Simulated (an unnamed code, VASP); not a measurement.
# Cross-check of ZnSi3O7 (undercooled, nearly rigid 75SiO2-25ZnO (mol %) at 1800 K) between VASP and the unnamed code

Aim: how closely do two programs agree when they are given the same cell, functional and k mesh? The cell is taken from a series of runs on this material, whose earlier steps may have relaxed, scaled, displaced or heated it; both programs get it as it stands.

Program: the unnamed code. Level of theory: plane waves, with VASP 6.6.1 beside it; revPBE. Results are calculated unless marked as measured.

**1. The starting structure**

The cell holds 143 atoms: 39 Si, 13 Zn and 91 O. Cell: a = 12.772 Å, b = 12.772 Å, c = 12.772 Å, α = 90.0°, β = 90.0°, γ = 90.0°. As first built, before any earlier steps moved the atoms or strained the cell (in the runner's words): 143 atoms (39 Si, 13 Zn, 91 O) placed at random at 2.71 g/cm^3, melted at 4000 K for 10 ps at fixed volume with the Morse and Coulomb pair potential with partial charges (Pedone, Malavasi, Menziani, Cormack and Segre, J. Phys. Chem. B 110, 11780 (2006)). Snapshot at the end of a hold of 10 ps at 1800 K and fixed volume.

**2. VASP: single point, revPBE**

A single point takes one fixed geometry, so differences don't come from the geometry; what else differs is listed under the comparison.

Lines of VASP's logs that name or quote its potential files are left out.

The input, INCAR:

```
SYSTEM = ZnSi3O7
PREC = Accurate
ENCUT = 520
EDIFF = 1E-06
NELM = 120
ISMEAR = -1
SIGMA = 0.05
LREAL = Auto
ALGO = Normal
GGA = RE
NBANDS = 529
LORBIT = 11
LWAVE = .FALSE.
LCHARG = .FALSE.
ISIF = 2
LASPH = .TRUE.
GGA_COMPAT = .FALSE.
EFERMI = MIDGAP
```

The input, POSCAR:

```
ZnSi3O7
1.0
   12.7717000000      0.0000000000      0.0000000000
    0.0000000000     12.7717000000      0.0000000000
    0.0000000000      0.0000000000     12.7717000000
Si Zn O
39 13 91
Direct
    0.2731000000      0.9910500000      0.8637200000
    0.8630800000      0.3147300000      0.0507900000
    0.3892400000      0.0784100000      0.0811300000
    0.5305200000      0.4181400000      0.0206400000
    0.7909600000      0.0732800000      0.9885100000
    0.1296000000      0.7532500000      0.2971600000
    0.3358800000      0.2450600000      0.2401600000
    0.0467000000      0.5577800000      0.1658400000
    0.6096200000      0.1130000000      0.4557600000
    0.5416000000      0.2444900000      0.7595200000
    0.9882500000      0.1113900000      0.2747600000
    0.6026200000      0.3326900000      0.5383300000
    0.5548200000      0.7999200000      0.4197700000
    0.0856600000      0.5313400000      0.7067800000
    0.0006000000      0.1250800000      0.5298700000
    0.0694300000      0.3747500000      0.5064000000
    0.7493600000      0.3891500000      0.8377600000
    0.6252500000      0.8378800000      0.1880100000
    0.8112000000      0.3877800000      0.4474500000
    0.1829800000      0.2153300000      0.8485900000
    0.9539700000      0.7427600000      0.6872200000
    0.7738100000      0.0267900000      0.2873800000
    0.3738300000      0.1148500000      0.4465500000
    0.7400000000      0.3011400000      0.2550500000
    0.0557600000      0.8454900000      0.8824100000
    0.8858300000      0.8258400000      0.2974700000
    0.3597200000      0.3778100000      0.8524400000
    0.7559000000      0.6041900000      0.7053900000
    0.1102800000      0.3488900000      0.2716500000
    0.3176700000      0.5980200000      0.7304500000
[... 107 atom lines left out ...]
    0.3263800000      0.0515100000      0.9701400000
    0.0703000000      0.2761700000      0.7906800000
    0.6005500000      0.8346700000      0.3049500000
    0.5526200000      0.9294200000      0.6792800000
    0.3518000000      0.5842600000      0.6148700000
    0.6347800000      0.0439000000      0.5529700000
```

The input, KPOINTS:

```
Automatic mesh
0
Gamma
1 1 1
0 0 0
```

The projector-augmented-wave data sets are Si, Zn and O (PBE family, release 64).

Command:

```sh
> export OMP_NUM_THREADS=3
> mpirun -np 1 vasp_gam
```

Numbers of over 12 decimals in the logs are rounded to 6 here.

The log of the run:

```text
[banner, memory and clock lines left out]
running    1 mpi-ranks, on    1 nodes
[...]
Offloading initialized ...    1 GPUs detected
[...]
|                                                                             |
|               ----> ADVICE to this user running VASP <----                  |
|                                                                             |
|     You enforced a specific xc type in the INCAR file but a different       |
|     [... a line on the potential file left out ...]
|     I HOPE YOU KNOW WHAT YOU ARE DOING!                                     |
|                                                                             |

 LDA part: xc-table for (Slater+PW92), standard interpolation
 POSCAR, INCAR and KPOINTS ok, starting setup
[...]
entering main loop
       N       E                     dE             d eps       ncg     rms          rms(c)
DAV:   1     0.126566584660E+05    0.12657E+05   -0.43919E+05  1058   0.179E+03
DAV:   2     0.926787051835E+03   -0.11730E+05   -0.11152E+05  1178   0.501E+02
DAV:   3    -0.981800521502E+03   -0.19086E+04   -0.18650E+04  1163   0.218E+02
DAV:   4    -0.110952517215E+04   -0.12772E+03   -0.12626E+03  1236   0.624E+01
[...]
DAV:  19    -0.939122471421E+03   -0.72657E-05   -0.13200E-04  1276   0.277E-02    0.123E-02
DAV:  20    -0.939122471670E+03   -0.24873E-06   -0.18888E-05  1196   0.136E-02    0.903E-03
DAV:  21    -0.939122472111E+03   -0.44068E-06   -0.40051E-06  1052   0.144E-02
   1 F= -.93912247E+03 E0= -.93912247E+03  d E =-.391345E-05
```

OUTCAR, selected parts (step 2):

```text
  FREE ENERGIE OF THE ION-ELECTRON SYSTEM (eV)
  ---------------------------------------------------
  free  energy   TOTEN  =      -939.1224721107 eV

  energy  without entropy=     -939.1224681972  energy(sigma->0) =     -939.12247015

[... 1 further part left out ...]
```

The run ends at a pressure of 5.21 GPa, with forces up to 12 eV/Å.

**3. The unnamed code: single point, revPBE**

The unnamed code runs on its default PAW (the set named soft_2) files.

The same cell, functional, mesh and smearing now go to the unnamed code, which takes its cutoff from its data sets.

The input, input.yaml:

```yaml
crystal:
  lattice:
    - [12.7717, 0.0, 0.0]
    - [0.0, 12.7717, 0.0]
    - [0.0, 0.0, 12.7717]
  atoms:
    - { symbol: Si, position: [0.2731, 0.99105, 0.86372] }
    - { symbol: Si, position: [0.86308, 0.31473, 0.05079] }
    - { symbol: Si, position: [0.38924, 0.07841, 0.08113] }
    - { symbol: Si, position: [0.53052, 0.41814, 0.02064] }
    - { symbol: Si, position: [0.79096, 0.07328, 0.98851] }
    - { symbol: Si, position: [0.1296, 0.75325, 0.29716] }
    - { symbol: Si, position: [0.33588, 0.24506, 0.24016] }
    - { symbol: Si, position: [0.0467, 0.55778, 0.16584] }
    - { symbol: Si, position: [0.60962, 0.113, 0.45576] }
    - { symbol: Si, position: [0.5416, 0.24449, 0.75952] }
    - { symbol: Si, position: [0.98825, 0.11139, 0.27476] }
    - { symbol: Si, position: [0.60262, 0.33269, 0.53833] }
    - { symbol: Si, position: [0.55482, 0.79992, 0.41977] }
    - { symbol: Si, position: [0.08566, 0.53134, 0.70678] }
    - { symbol: Si, position: [0.0006, 0.12508, 0.52987] }
    - { symbol: Si, position: [0.06943, 0.37475, 0.5064] }
    - { symbol: Si, position: [0.74936, 0.38915, 0.83776] }
    - { symbol: Si, position: [0.62525, 0.83788, 0.18801] }
    - { symbol: Si, position: [0.8112, 0.38778, 0.44745] }
    - { symbol: Si, position: [0.18298, 0.21533, 0.84859] }
    - { symbol: Si, position: [0.95397, 0.74276, 0.68722] }
    - { symbol: Si, position: [0.77381, 0.02679, 0.28738] }
    - { symbol: Si, position: [0.37383, 0.11485, 0.44655] }
    - { symbol: Si, position: [0.74, 0.30114, 0.25505] }
    - { symbol: Si, position: [0.05576, 0.84549, 0.88241] }
    - { symbol: Si, position: [0.88583, 0.82584, 0.29747] }
    - { symbol: Si, position: [0.35972, 0.37781, 0.85244] }
    - { symbol: Si, position: [0.7559, 0.60419, 0.70539] }
    - { symbol: Si, position: [0.11028, 0.34889, 0.27165] }
    - { symbol: Si, position: [0.31767, 0.59802, 0.73045] }
[... 107 atom lines left out ...]
    - { symbol: O, position: [0.32638, 0.05151, 0.97014] }
    - { symbol: O, position: [0.0703, 0.27617, 0.79068] }
    - { symbol: O, position: [0.60055, 0.83467, 0.30495] }
    - { symbol: O, position: [0.55262, 0.92942, 0.67928] }
    - { symbol: O, position: [0.3518, 0.58426, 0.61487] }
    - { symbol: O, position: [0.63478, 0.0439, 0.55297] }
kpoints:
  mp_grid: { grid: [1, 1, 1] }
hamiltonian:
  xc: revpbe
scf:
  occupations: { method: fermi_dirac, width: 0.05 }
output:
  forces: true
```

Command:

```sh
> dft run input.yaml --threads 4 --pin off --max-ram 8192MiB --backend cpu --events-out ev --progress --plain --runs-dir out
```

The log of the run:

```text
Engine: dft, aarch64-unknown-linux-gnu
Pseudopotentials: kind: paw
Pseudopotential: Si, paw, valence charge 4, recommended cutoff 420 eV (normal), Si.paw
Pseudopotential: Zn, paw, valence charge 12, recommended cutoff 420 eV (normal), Zn.paw
Pseudopotential: O, paw, valence charge 6, recommended cutoff 420 eV (normal), O.paw
Functional definition: revPBE
  parameter kappa = 1.245
  parameter beta = 0.066725
  exchange = pbe_x(kappa = kappa, mu = beta*pi^2/3)
  correlation = pbe_c(beta = beta)
Crystal: 143 atoms, lattice volume = 2083.273 Å³
Basis set: ecut = 420 eV, 40651 PW (Γ), exchange–correlation on 180×180×180 points (8 copies of the dense FFT grid, shifted against one another)
Bands: 572, of which v1, the nominal top of the filled ones, is band 429 counted from 1 (428 counted from 0)
Symmetry: 1 space group operations
Space group: P1 (ITA 1), of the structure as read, at distance tolerance 1.3e-4 Å
k-points: 1
Non-local potential: Si, projectors of the file, l = 0: 2, l = 1: 2, l = 2: 2
Non-local potential: Zn, projectors of the file, l = 0: 2, l = 1: 2, l = 2: 3, l = 3: 1
Non-local potential: O, projectors of the file, l = 0: 2, l = 1: 2, l = 2: 1
PAW form: soft (Blöchl's): semilocal exchange-correlation on the pseudo side does not see the compensation charge
PAW frozen core: Si, regenerated for the run's functional, and the local potential with it (the file was generated under x = pbe(κ = 0.804, μ = 0.219515), c = pbe(β = 0.066725))
PAW frozen core: Zn, regenerated for the run's functional, and the local potential with it (the file was generated under x = pbe(κ = 0.804, μ = 0.219515), c = pbe(β = 0.066725))
PAW frozen core: O, regenerated for the run's functional, and the local potential with it (the file was generated under x = pbe(κ = 0.804, μ = 0.219515), c = pbe(β = 0.066725))
PAW one-centre angular grid: Si, 110 points (default); XC on 64 Gauss nodes
PAW one-centre angular grid: Zn, 590 points (default); XC on 64 Gauss nodes
PAW one-centre angular grid: O, 110 points (default); XC on 64 Gauss nodes
Initial density: superposition of atomic densities (neutral atoms: chi_scale 0, normalization atom), corrected by the library's trained network
Initial wavefunctions: pseudopotential atomic-orbital guess
Functional: x = revpbe(κ = 1.245, μ = 0.219515), c = pbe(β = 0.066725)
SCF iter   1: F=—  HF=-119909.996290 eV  |F-HF|=—  |Δ(HF+E_count)|=         —  Δρ=4.60e-3  dr2=7.01e-1  ethr=1.77e-3  ⟨swp⟩=5.0  Hψ=2456  notcnv=0  defer=126
preconditioner: auto → Resta (q_TF=auto, 2.353 Å⁻¹)  ε∞=3.6  [insulator: Δε(μ)=1.685 eV  Ē_g=14.864 eV  σ=0.050 eV  W_gap=1.00  n_scr=460 (ndim 8)  ℏωp=23.8 eV  f_vac=0.198  D(μ)=0.00/eV (n_scr^D=0)  ε∞_Penn≈3.6]
SCF iter   2: F=—  HF=-119909.881830 eV  |F-HF|=—  |Δ(HF+E_count)|=   1.14e-1  Δρ=2.32e-3  dr2=1.67e-1  ethr=8.17e-5  ⟨swp⟩=2.0  Hψ=1006  notcnv=0  defer=134
SCF iter   3: F=—  HF=-119909.861696 eV  |F-HF|=—  |Δ(HF+E_count)|=   2.01e-2  Δρ=1.06e-3  dr2=4.71e-2  ethr=1.94e-5  ⟨swp⟩=2.0  Hψ=787  notcnv=0  defer=59
automatic band count: iteration 3 solves 497 bands in place of 572: the levels show a gap, and the empty bands left out lie too high to hold charge; the band table lists the bands solved (type scf.n_extra_bands for more)
SCF iter   4: F=—  HF=-119909.854831 eV  |F-HF|=—  |Δ(HF+E_count)|=   6.86e-3  Δρ=4.83e-4  dr2=4.57e-3  ethr=5.49e-6  ⟨swp⟩=2.0  Hψ=786  notcnv=0  defer=59
SCF iter   5: F=—  HF=-119909.855087 eV  |F-HF|=—  |Δ(HF+E_count)|=   2.55e-4  Δρ=2.21e-4  dr2=1.21e-3  ethr=5.32e-7  ⟨swp⟩=2.0  Hψ=918  notcnv=0  defer=59
SCF iter   6: F=—  HF=-119909.855521 eV  |F-HF|=—  |Δ(HF+E_count)|=   4.34e-4  Δρ=9.83e-5  dr2=2.02e-4  ethr=1.41e-7  ⟨swp⟩=2.0  Hψ=749  notcnv=0  defer=59
SCF iter   7: F=—  HF=-119909.855586 eV  |F-HF|=—  |Δ(HF+E_count)|=   6.45e-5  Δρ=3.57e-5  dr2=3.07e-5  ethr=2.36e-8  ⟨swp⟩=2.0  Hψ=852  notcnv=0  defer=59
SCF iter   8: F=—  HF=-119909.855951 eV  |F-HF|=—  |Δ(HF+E_count)|=   3.66e-4  Δρ=1.53e-5  dr2=5.15e-6  ethr=3.58e-9  ⟨swp⟩=2.0  Hψ=866  notcnv=0  defer=59
SCF iter   9: F=—  HF=-119909.855956 eV  |F-HF|=—  |Δ(HF+E_count)|=   4.15e-6  Δρ=8.51e-6  dr2=1.26e-6  ethr=6.01e-10  ⟨swp⟩=2.0  Hψ=865  notcnv=0  defer=59
SCF iter  10: F=—  HF=-119909.855956 eV  |F-HF|=—  |Δ(HF+E_count)|=   3.40e-7  Δρ=2.47e-6  dr2=1.24e-7  ethr=1.47e-10  ⟨swp⟩=2.0  Hψ=815  notcnv=0  defer=59
SCF iter  11: F=-119909.855956 eV  HF=-119909.855956 eV  |F-HF|=2.05e-8  |Δ(HF+E_count)|=   1.23e-7  Δρ=1.64e-6  dr2=4.55e-8  ethr=1.17e-11  ⟨swp⟩=4.0  Hψ=1673  notcnv=0
SCF 1 converged in 11 iterations: F = -119909.855956 eV  dr2 = 4.55e-8
  greatest PAW one-centre occupation: 0.991 electrons in one spin orbital (limit 2), on the Zn atom at site 41 (counted from 0), in its partial waves of l = 2
SCF converged after 11 iterations
Free energy (F): -119909.855956 eV
Harris-Foulkes:  -119909.855956 eV  (|F-HF|=2.05e-8)
Internal energy: -119909.855953 eV  (E = F + TS)
E sigma→0 (E₀):  -119909.855954 eV
Entropy (-TS):   -0.000003 eV (-0.000 meV/atom)
Fermi energy:    4.467858 eV
--- Per-component energies (eV) ---
  E_band       = -3608.319555
  E_kinetic    = 19649.122440
  E_local      = -81373.278303  (includes V_loc(G=0)·N_el)
  E_nonlocal   = 13310.211459
  E_hartree    = 32290.118635
  E_xc         = -10708.830959
  E_vxc        = -11104.116446  (∫ρ·V_xc dr)
  E_paw        = -58516.952075  (= ΣΔE_a)
  E_vpaw       = -8670.719266  (= ΣTr[D̂ρ^β])
  E_aug_tail   = 0.224688  (compensation charges beyond the density's cutoff)
  E_ewald      = -34557.584340
  E_core_change = -2.887497  (= ΣΔE_core)
  E_smearing   = -0.000003  (= −TS)
  E_closure    = -0.000000  (closes the sum)
  Σ components = -119909.855956   (vs F -119909.855956, Δ=0.00e0)
--- Forces (eV/Å), atoms counted from 1 ---
  atom   1  Si    -0.93504319     1.61835413     2.85787642
  atom   2  Si     1.39917074     0.25330840    -9.20902178
  atom   3  Si    -8.24575180    -4.67454415     1.25265999
  atom   4  Si    -1.54310516     1.25331782    -5.22244644
  atom   5  Si     1.26190762     6.47104190    -0.67087309
  atom   6  Si     2.70971052     1.99337818    -3.74984437
  atom   7  Si    -4.99721525     1.62338753     5.75356729
  atom   8  Si     2.93221159    -1.00778565     0.25909662
  atom   9  Si    -1.13547780     0.88932767    -0.19032215
  atom  10  Si     4.37019718     0.45151607    -0.13926965
  atom  11  Si     3.76830261     0.84327255    -2.75836090
  atom  12  Si     6.28913785    -0.61327831     2.37571364
  atom  13  Si    -3.15878948     1.51823710    -2.69195986
  atom  14  Si     0.13259182    -2.55280022    -4.51144594
  atom  15  Si     1.68357435    -0.60428527    -1.02882601
  atom  16  Si    -6.63511154    -7.31017913    -3.45130048
  atom  17  Si     2.31089502    -3.04791965     0.95114763
  atom  18  Si     3.38800553    -5.38275229     1.54057793
  atom  19  Si     5.86211069     1.83623578     4.61214627
  atom  20  Si    -4.30341078     1.23853324     0.46199786
  atom  21  Si     2.49104945    -1.08370664    -3.62056103
  atom  22  Si    -5.19766679    -4.73567800    -0.29180494
  atom  23  Si    -2.92299196    -5.08000604    -3.37119662
  atom  24  Si    -5.09671850     3.53300248    -6.02211902
[...]
atom 136  O      0.31410400    -3.22517364    -3.18140222
  atom 137  O     -1.85403604     4.62151559    -3.39606891
  atom 138  O      0.45583842    -0.65387750    -0.33824310
  atom 139  O      1.71646767    -1.37830429     0.41053621
  atom 140  O     -2.18817726    -0.20080313     6.60556985
  atom 141  O     -4.08988442     0.50394269     3.66798291
  atom 142  O      1.39231172    -0.69330412    -3.76502451
  atom 143  O      1.59067245     0.08687720     1.70694141
  max |Σ_I F_I| component: 1.34e-4 eV/Å
```

Wall time 39 s (4 threads of Arm Neoverse V1, shared host); peak memory 3.1 GiB.

**4. Comparison**

Known differences besides the potentials themselves: the cutoff is 420 eV in the unnamed code and 520 eV in VASP (PREC = Accurate, projectors in real space); the unnamed code makes its cores anew for this functional, VASP keeps those of its PBE data sets. Total energies have different zeros and are not compared.

Both answers:

```csv
quantity,unnamed code,VASP,difference
gap on the k mesh (eV),1.370,1.352,+0.018
```

Forces on 10 of the 143 atoms, those with the largest forces and the largest differences (eV/Å; atoms numbered as in POSCAR):

| atom | unnamed code x, y, z | VASP x, y, z |
| --- | --- | --- |
| Si2 | 1.399, 0.253, -9.209 | 1.402, 0.307, -9.233 |
| Si3 | -8.246, -4.675, 1.253 | -8.224, -4.671, 1.281 |
| Si16 | -6.635, -7.310, -3.451 | -6.628, -7.301, -3.410 |
| Si25 | 5.893, -4.465, -8.859 | 5.885, -4.399, -8.771 |
| Zn52 | -1.943, 2.018, -0.012 | -2.028, 2.112, -0.021 |
| O77 | 5.804, 6.879, 2.441 | 5.852, 6.932, 2.469 |
| O79 | -1.559, 4.793, -1.472 | -1.467, 4.702, -1.442 |
| O89 | -0.852, -6.501, -6.163 | -0.829, -6.552, -6.172 |
| O112 | -6.190, 3.761, 9.065 | -6.202, 3.760, 8.979 |
| O130 | -1.543, 1.472, 1.194 | -1.651, 1.617, 1.215 |

The forces differ by 36 meV/Å r.m.s., which is 1.3 % of the r.m.s. force of 2.736 eV/Å (both taken over all components). A gap on the mesh is an upper bound, since the band edges may lie between its points.

**5. Results**

| Property | Result |
| --- | --- |
| r.m.s. force difference (single point, revPBE) | 1.3 % of the r.m.s. force |

The r.m.s. force difference is 1.3 % of the r.m.s. force (single point, revPBE), within the 3 % picked in this series as the mark of a large difference. Such differences can come from data sets, numerical settings and the points named under the comparisons, not from the functional's error against experiment.

[Lines on the potential files, build, host, timing and source positions are cut from VASP's logs without a mark.]

[Logs are printed without paths, hosts, clocks, repeated set-up lines and the standing remarks that a program may print on its own settings, such as how far it seeks lower states.]

[Hosts, paths, dates, database ids (printed as entryN), source tags and the programs' standing remarks are cut or masked in the printed files.]

[VASP runs that did not converge can be left out without a line of their own.]
